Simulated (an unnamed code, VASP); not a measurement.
# Cross-check of Mn4N between VASP and the unnamed code, part 2 of 2

One calculation is typed for both programs; each brings its own data sets. How far apart do they land? The cell is taken from a series of runs on this material, whose earlier steps may have relaxed, scaled, displaced or heated it; both programs get it as it stands.

VASP 6.6.1 and the unnamed code.

So far: The starting structure; VASP: relaxation of cell and atoms, PBEsol, DFT+U.

In doubt: warnings of the run leave room for a lower electronic state, so energies may not be the lowest and differences between runs may mislead.

## Step 3: unnamed code: relaxation of cell and atoms, PBEsol, DFT+U

Level of this step: the unnamed code beside VASP: Kohn-Sham DFT, plane waves, PBEsol, DFT+U (unnamed code).

The unnamed code runs on its default PAW (the set named soft_2) files.

The same cell, functional, mesh and smearing now go to the unnamed code, which takes its cutoff from its data sets.

Input file input.yaml:

```yaml
crystal:
  lattice:
    - [3.9850131233, 0.0, 0.0]
    - [0.0, 3.9850131233, 0.0]
    - [0.0, 0.0, 3.9850131233]
  atoms:
    - { symbol: Mn, position: [0.0, 0.0, 0.0], spin: 4.0 }
    - { symbol: Mn, position: [0.5, 0.5, 0.0], spin: 4.0 }
    - { symbol: Mn, position: [0.5, 0.0, 0.5], spin: 4.0 }
    - { symbol: Mn, position: [0.0, 0.5, 0.5], spin: 4.0 }
    - { symbol: "N", position: [0.5, 0.5, 0.5] }
kpoints:
  mp_grid: { grid: [8, 8, 8] }
hamiltonian:
  xc: pbesol
  hubbard:
    sites: [{ species: Mn, l: d, u_eff: 3.9 }]
    projectors: ortho-atomic
scf:
  occupations: { method: gaussian, width: 0.1 }
output:
  forces: true
  stress: true
  eigenvalues: true
  populations: true
magnetization:
  spin_polarized: true
relax:
  adjacent_minimum: "off"
  f_tol: 0.005
  max_steps: 60
  cell: { stress_tol: 0.03 }
```

Started as:

```console
$ dft run input.yaml --threads 4 --pin off --max-ram 16384MiB --backend cpu --events-out ev --progress --plain --runs-dir out
```

Numbers of over 12 decimals in the logs are rounded to 6 here.

Output:

```text
Engine: dft, aarch64-unknown-linux-gnu
Pseudopotentials: kind: paw
Pseudopotential: Mn, paw, valence charge 15, recommended cutoff 420 eV (normal), Mn.paw
Pseudopotential: N, paw, valence charge 5, recommended cutoff 420 eV (normal), N.paw
Functional definition: PBEsol
  exchange = pbesol_x
  correlation = pbesol_c
Crystal: 5 atoms, lattice volume = 63.283 Å³
Basis set: ecut = 420 eV, 1237 PW (Γ), exchange–correlation on 54×54×54 points (8 copies of the dense FFT grid, shifted against one another)
Bands: 49, of which v1, the nominal top of the filled ones, is band 33 counted from 1 (32 counted from 0)
Symmetry: 48 space group operations
Space group: Pm-3m (ITA 221), of the structure as read, at distance tolerance 4.0e-5 Å
Magnetic group: BNS 221.92 (UNI 1594), of the structure as read, at distance tolerance 4.0e-5 Å
k-points: 35 of 512
Non-local potential: Mn, projectors of the file, l = 0: 3, l = 1: 2, l = 2: 3, l = 3: 1
Non-local potential: N, projectors of the file, l = 0: 2, l = 1: 2, l = 2: 1
PAW form: soft (Blöchl's): semilocal exchange-correlation on the pseudo side does not see the compensation charge
PAW frozen core: Mn, regenerated for the run's functional, and the local potential with it (the file was generated under x = pbe(κ = 0.804, μ = 0.219515), c = pbe(β = 0.066725))
PAW frozen core: N, regenerated for the run's functional, and the local potential with it (the file was generated under x = pbe(κ = 0.804, μ = 0.219515), c = pbe(β = 0.066725))
PAW one-centre angular grid: Mn, 590 points (default); XC on 64 Gauss nodes
PAW one-centre angular grid: N, 110 points (default); XC on 64 Gauss nodes
Initial density: superposition of atomic densities (chi_scale 0.1, normalization cell, long waves kept (reshape's long-wave potential 0.02 eV rms))
Starting moments: Σ|m| = 16 μB on 4 of 5 sites
Initial wavefunctions: pseudopotential atomic-orbital guess
Functional: x = pbesol(κ = 0.804, μ = 0.123457), c = pbesol(β = 0.046)
SCF iter   1: F=—  HF=-15844.238319 eV  |F-HF|=—  |Δ(HF+E_count)|=         —  Δρ=6.62e-2 (↑6.62e-2 ↓1.86e-2)  dr2=2.65e0  dr2_m=5.93e-1  M=15.484 μB ∫|m|=15.907 μB  β_m=1.00  ethr=3.10e-3  ⟨swp⟩=5.7  Hψ=10856  notcnv=0  defer=12
preconditioner: auto → Kerker (q_TF=auto, 2.740 Å⁻¹)  [metal: Δε(μ)=0.011 eV  Ē_g=9.784 eV  σ=0.100 eV  W_gap=0.06  n_scr=26 (ndim 8)  ℏωp=26.8 eV  f_vac=0.000  D(μ)=6.07/eV (n_scr^D=80)]
spin=Collinear: Kerker preconditioning applied to the charge; magnetization (m = ρ↑ − ρ↓) channel mixes plain (no charge-response kernel on spin).
SCF iter   2: F=—  HF=-15844.241866 eV  |F-HF|=—  |Δ(HF+E_count)|=   3.55e-3  Δρ=2.30e-2 (↑2.30e-2 ↓1.31e-2)  dr2=4.28e-1  dr2_m=6.00e-2  M=15.388 μB ∫|m|=15.918 μB  β_m=1.00  ethr=3.10e-3  ⟨swp⟩=2.5  Hψ=5606  notcnv=0  defer=266
SCF iter   3: F=—  HF=-15844.329133 eV  |F-HF|=—  |Δ(HF+E_count)|=   8.73e-2  Δρ=6.45e-3 (↑6.45e-3 ↓6.00e-3)  dr2=5.40e-2  dr2_m=4.37e-3  M=15.374 μB ∫|m|=15.900 μB  β_m=0.30  ethr=6.59e-4  ⟨swp⟩=2.4  Hψ=5152  notcnv=0  defer=269
SCF iter   4: F=—  HF=-15844.420583 eV  |F-HF|=—  |Δ(HF+E_count)|=   9.14e-2  Δρ=4.88e-3 (↑4.47e-3 ↓4.88e-3)  dr2=1.93e-2  dr2_m=6.53e-3  M=15.368 μB ∫|m|=15.884 μB  β_m=0.30  ethr=8.30e-5  ⟨swp⟩=1.9  Hψ=4572  notcnv=0  defer=269
SCF iter   5: F=—  HF=-15844.476749 eV  |F-HF|=—  |Δ(HF+E_count)|=   5.62e-2  Δρ=4.22e-3 (↑3.92e-3 ↓4.22e-3)  dr2=3.59e-3  dr2_m=8.57e-3  M=15.366 μB ∫|m|=15.869 μB  β_m=0.30  ethr=2.97e-5  ⟨swp⟩=2.2  Hψ=6009  notcnv=0  defer=271
SCF iter   6: F=—  HF=-15844.507238 eV  |F-HF|=—  |Δ(HF+E_count)|=   3.05e-2  Δρ=4.35e-3 (↑2.68e-3 ↓4.35e-3)  dr2=2.46e-3  dr2_m=7.02e-3  M=15.365 μB ∫|m|=15.858 μB  β_m=0.30  ethr=5.52e-6  ⟨swp⟩=2.2  Hψ=4431  notcnv=0  defer=271
SCF iter   7: F=—  HF=-15844.524844 eV  |F-HF|=—  |Δ(HF+E_count)|=   1.76e-2  Δρ=3.36e-3 (↑2.98e-3 ↓3.36e-3)  dr2=4.40e-4  dr2_m=5.74e-3  M=15.359 μB ∫|m|=15.845 μB  β_m=0.30  ethr=3.79e-6  ⟨swp⟩=2.4  Hψ=4797  notcnv=0  defer=271
SCF iter   8: F=—  HF=-15844.535744 eV  |F-HF|=—  |Δ(HF+E_count)|=   1.09e-2  Δρ=2.96e-3 (↑2.59e-3 ↓2.96e-3)  dr2=3.99e-4  dr2_m=4.37e-3  M=15.354 μB ∫|m|=15.834 μB  β_m=0.30  ethr=6.77e-7  ⟨swp⟩=2.5  Hψ=5231  notcnv=0  defer=271
SCF iter   9: F=—  HF=-15844.542558 eV  |F-HF|=—  |Δ(HF+E_count)|=   6.81e-3  Δρ=2.63e-3 (↑2.63e-3 ↓2.12e-3)  dr2=2.01e-4  dr2_m=3.26e-3  M=15.348 μB ∫|m|=15.823 μB  β_m=0.30  ethr=6.14e-7  ⟨swp⟩=2.0  Hψ=5428  notcnv=0  defer=271
SCF iter  10: F=—  HF=-15844.546839 eV  |F-HF|=—  |Δ(HF+E_count)|=   4.28e-3  Δρ=2.49e-3 (↑1.67e-3 ↓2.49e-3)  dr2=5.59e-4  dr2_m=2.48e-3  M=15.346 μB ∫|m|=15.816 μB  β_m=0.30  ethr=3.09e-7  ⟨swp⟩=2.0  Hψ=5336  notcnv=0  defer=271
SCF iter  11: F=—  HF=-15844.549873 eV  |F-HF|=—  |Δ(HF+E_count)|=   3.03e-3  Δρ=2.37e-3 (↑1.27e-3 ↓2.37e-3)  dr2=9.74e-4  dr2_m=1.87e-3  M=15.342 μB ∫|m|=15.809 μB  β_m=0.30  ethr=3.09e-7  ⟨swp⟩=1.8  Hψ=3515  notcnv=0  defer=271
[...]
SCF iter   2: F=—  HF=-15844.740470 eV  |F-HF|=—  |Δ(HF+E_count)|=   1.93e-9  Δρ=6.56e-6 (↑2.89e-6 ↓6.56e-6)  dr2=1.64e-8  dr2_m=6.27e-9  M=15.633 μB ∫|m|=16.226 μB  β_m=0.46  ethr=1.49e-10  ⟨swp⟩=2.1  Hψ=4763  notcnv=0
SCF iter   3: F=—  HF=-15844.740470 eV  |F-HF|=—  |Δ(HF+E_count)|=   1.71e-8  Δρ=4.39e-6 (↑1.20e-6 ↓4.39e-6)  dr2=6.52e-9  dr2_m=3.36e-9  M=15.633 μB ∫|m|=16.226 μB  β_m=0.73  ethr=2.52e-11  ⟨swp⟩=1.9  Hψ=4126  notcnv=0
SCF iter   4: F=—  HF=-15844.740471 eV  |F-HF|=—  |Δ(HF+E_count)|=   2.23e-8  Δρ=2.00e-6 (↑1.88e-6 ↓2.00e-6)  dr2=3.65e-9  dr2_m=9.05e-10  M=15.633 μB ∫|m|=16.226 μB  β_m=0.86  ethr=1.00e-11  ⟨swp⟩=2.0  Hψ=5583  notcnv=0
SCF iter   5: F=—  HF=-15844.740471 eV  |F-HF|=—  |Δ(HF+E_count)|=   5.73e-9  Δρ=1.51e-6 (↑7.17e-7 ↓1.51e-6)  dr2=8.03e-10  dr2_m=4.56e-10  M=15.633 μB ∫|m|=16.226 μB  β_m=0.93  ethr=5.61e-12  ⟨swp⟩=2.0  Hψ=5249  notcnv=0
SCF iter   6: F=—  HF=-15844.740471 eV  |F-HF|=—  |Δ(HF+E_count)|=   8.13e-9  Δρ=7.47e-7 (↑5.98e-7 ↓7.47e-7)  dr2=6.05e-10  dr2_m=6.45e-11  M=15.633 μB ∫|m|=16.226 μB  β_m=0.90  ethr=1.23e-12  ⟨swp⟩=2.0  Hψ=5752  notcnv=0
SCF iter   7: F=—  HF=-15844.740471 eV  |F-HF|=—  |Δ(HF+E_count)|=  7.82e-10  Δρ=5.14e-7 (↑5.14e-7 ↓4.88e-7)  dr2=3.15e-10  dr2_m=6.35e-11  M=15.633 μB ∫|m|=16.226 μB  β_m=0.95  ethr=1.00e-12  ⟨swp⟩=2.0  Hψ=5728  notcnv=0
SCF iter   8: F=-15844.740471 eV  HF=-15844.740471 eV  |F-HF|=1.82e-11  |Δ(HF+E_count)|=  9.82e-11  Δρ=1.36e-7 (↑9.73e-8 ↓1.36e-7)  dr2=5.08e-12  dr2_m=6.75e-12  M=15.633 μB ∫|m|=16.226 μB  ethr=1.00e-12  ⟨swp⟩=4.3  Hψ=14590  notcnv=0
SCF 8 converged in 8 iterations: F = -15844.740471 eV  dr2 = 5.08e-12
relax step   8: F+E_penalty+E_count = -15844.74047052 eV  Δ(F+E_penalty+E_count) = -1.832e-4 eV  max|allowed force component| = 1.205e-28 eV/Å  Δτ_max = 0.0000 Å  P = +0.013 GPa  Ω = 69.057 Å³  stress off target by 1.32e-2 GPa  SCF on the basis re-selected at this cell (its energy is not comparable with the rows above)  (8 SCF iters)
basis re-selected at this cell: Δ(F+E_penalty+E_count) = -1.832e-4 eV, ΔP = +0.002 GPa vs the last step (what re-selecting the basis moved, of the pressure what is left beyond the Pulay correction that the steps carried, after the strain that the cell walked since its last selection, with what the two solves' SCF thresholds leave and, on support functions, any second-order correction that the steps lacked; it is no m [...]
WARN: an SCF from ferrimagnetic starting moments (-4.31, 4.00, 4.00, 4.00, 0.00 Bohr magnetons, atom by atom) was not made, by what the run has read of turns of its moments that order reads lower: the deck asks for what bars it, or types moments that do (magnetization.spin_polarized, in the input reference, names some of the keys), or the run goes by scf.lower_state_search: light, the default, which as a rule tries one only behind a close that has lost an order of both signs, or on which an open d or half-filled 4f shell of a PAW file has lost a moment that was set nearer to Hund's than to what is left; [rest of the remark cut]
SCF converged after 8 iterations
Magnetization: 15.6332 μB (40.3166 up, 24.6834 down)
Absolute magnetization: 16.2258 μB (∫|ρ↑−ρ↓|, with the PAW one-centre terms)
Spin contamination: 0.5092 ħ² per cell (⟨S²⟩ above its minimum at these occupations)
Per-site moments (μB) at R_I (Å): [(4.168376, 1.196681), (3.425615, 0.846181), (3.425615, 0.846181), (3.425615, 0.846181), (-0.188084, 0.846181)]
Free energy (F): -15844.740471 eV
Harris-Foulkes:  -15844.740471 eV  (|F-HF|=1.82e-11)
Internal energy: -15844.720892 eV  (E = F + TS)
E sigma→0 (E₀):  -15844.730681 eV
Entropy (-TS):   -0.019579 eV (-3.916 meV/atom)
Fermi energy:    14.090026 eV
--- Per-component energies (eV) ---
  E_band       = -1049.173856
  E_kinetic    = 1330.243233
  E_local      = -8190.953613  (includes V_loc(G=0)·N_el)
  E_nonlocal   = 1048.584893
  E_hartree    = 3336.380674
  E_xc         = -501.882520
  E_vxc        = -644.232516  (∫ρ·V_xc dr)
  E_hubbard    = 5.912242  (on-site DFT+U / exact-exchange correction)
  E_vhub       = -31.734502  (the Hubbard potential's part of the band-sum identity)
  E_paw        = -5221.001613  (= ΣΔE_a)
  E_vpaw       = -1233.842765  (= ΣTr[D̂ρ^β])
  E_aug_tail   = 0.000050  (compensation charges beyond the density's cutoff)
  E_ewald      = -7652.710938
  E_core_change = 0.706700  (= ΣΔE_core)
  E_smearing   = -0.019579  (= −TS)
  E_closure    = -0.000000  (closes the sum)
  Σ components = -15844.740471   (vs F -15844.740471, Δ=0.00e0)
--- Forces (eV/Å), atoms counted from 1 ---
  atom   1  Mn    -0.00000000    -0.00000000    -0.00000000
  atom   2  Mn    -0.00000000     0.00000000     0.00000000
  atom   3  Mn    -0.00000000     0.00000000     0.00000000
  atom   4  Mn    -0.00000000    -0.00000000     0.00000000
  atom   5  N      0.00000000     0.00000000     0.00000000
  max |Σ_I F_I| component: 1.43e-28 eV/Å
--- Stress (GPa, compression-positive) ---
        0.013169       0.000000       0.000000
        0.000000       0.013169       0.000000
        0.000000       0.000000       0.013169
  P = ⅓ Tr σ = 0.0132 GPa (0.132 kbar)
--- Band table (eV; the first three rows and the last of 70) ---
  k-point 0 ↑: bands = [... 29 lower, 9.7452, 9.7452, 10.3576, 10.4282, 10.4282, 10.4282, 10.4475, 10.4475, ... 12 higher]
  k-point 1 ↑: bands = [... 29 lower, 9.7236, 9.7590, 10.3046, 10.3402, 10.3402, 10.4283, 10.4470, 10.6038, ... 12 higher]
  k-point 2 ↑: bands = [... 29 lower, 9.5947, 9.7940, 10.0811, 10.0811, 10.1575, 10.4286, 10.4460, 10.5545, ... 12 higher]
  k-point 34 ↓: bands = [... 29 lower, 15.8555, 15.8555, 15.8555, 17.3643, 17.3643, 17.4337, 17.4337, 17.4337, ... 12 higher]
Occupation matrices written to <dir>
--- Relaxed structure (6 steps of the walk, 6 accepted, 2 SCFs on fresh bases) ---
  F+E_penalty+E_count = -15844.74047052 eV   max|allowed force component| = 1.205e-28 eV/Å   (the final SCF, on the basis selected at the relaxed cell)
  cell:  # Å, volume = 69.0571 Å³
    - [4.102698, 0, 0]
    - [0, 4.102698, 0]
    - [0, 0, 4.102698]
  atoms:
    - { symbol: Mn, position: [0, 0, 0] }
    - { symbol: Mn, position: [0.500000, 0.500000, 0] }
    - { symbol: Mn, position: [0.500000, 0, 0.500000] }
    - { symbol: Mn, position: [0, 0.500000, 0.500000] }
    - { symbol: N, position: [0.500000, 0.500000, 0.500000] }
--- Löwdin populations: 5 sites ---
  site symbol       q [e]    m [muB]
     0     Mn     14.5027     4.3897
     1     Mn     14.4638     3.9019
     2     Mn     14.4638     3.9019
     3     Mn     14.4638     3.9019
     4      N      6.0763    -0.1839
  spilling = 0.015838 (of n_electrons = 65.000000)
```

Run time: 50 s. Hardware: 4 threads of Arm Neoverse V1, shared host; peak memory 0.58 GiB.

## Step 4: Differences

Known differences besides the potentials themselves: U acts on the PAW sphere in VASP and on atomic orbitals in the unnamed code, so only states and trends compare; the data sets hold 65 valence electrons in the unnamed code (on its default PAW (the set named soft_2) files) and 57 in VASP; the cutoff is 420 eV in the unnamed code and 600 eV in VASP; the unnamed code makes its cores anew for this functional, VASP keeps those of its PBE data sets; the unnamed code adds a Pulay correction to the stress that steers its cell, VASP none; site moments are counted in spheres of each program's own size. Total energies have different zeros and are not compared.

Compared:

| quantity | unnamed code | VASP | difference |
| --- | --- | --- | --- |
| volume (Å³) | 69.06 | 68.21 | +1.24 % |
| edge a after relaxation, in the typed setting (Å) | 4.103 | 4.086 | +0.41 % |
| total moment (μB) | 15.63 | 15.54 | +0.09 |
| moment on Mn1 (μB) | 4.17 | 4.15 | +0.01 |
| moment on Mn2 (μB) | 3.43 | 3.82 | -0.40 |
| moment on Mn3 (μB) | 3.43 | 3.82 | -0.40 |
| moment on Mn4 (μB) | 3.43 | 3.82 | -0.40 |
| moment on N5 (μB) | -0.19 | -0.17 | -0.01 |

## Step 5: Results

| Quantity | Value |
| --- | --- |
| difference in total moment (relaxation of cell and atoms, PBEsol, DFT+U) | 0.090 μB |
| difference in volume (relaxation of cell and atoms, PBEsol, DFT+U) | 1.2 % |
| difference in volume (relaxation of cell and atoms, PBEsol, DFT+U) | +1.2 % |

In words: The difference in volume is 1.2 % (relaxation of cell and atoms, PBEsol, DFT+U). The data sets hold unlike numbers of valence electrons (65 in the unnamed code and 57 in VASP), so part of the differences may come from the potentials. By the marks of this series, far apart in the relaxation of cell and atoms, PBEsol, DFT+U pair: the difference in volume, 1.2 %. Among the rows given in per cent, the largest difference of the relaxation of cell and atoms, PBEsol, DFT+U pair is in volume, +1.2 %. What causes the difference of the relaxation of cell and atoms, PBEsol, DFT+U pair stays open here. How closely two codes agree says nothing of how well the functional describes the real material.

[Lines on the potential files, build, host, timing and source positions are cut from VASP's logs without a mark.]

[Logs are printed without paths, hosts, clocks, repeated set-up lines and the standing remarks that a program may print on its own settings, such as how far it seeks lower states.]

[Hosts, paths, dates, database ids (printed as entryN), source tags and the programs' standing remarks are cut or masked in the printed files.]

[VASP runs that did not converge can be left out without a line of their own.]
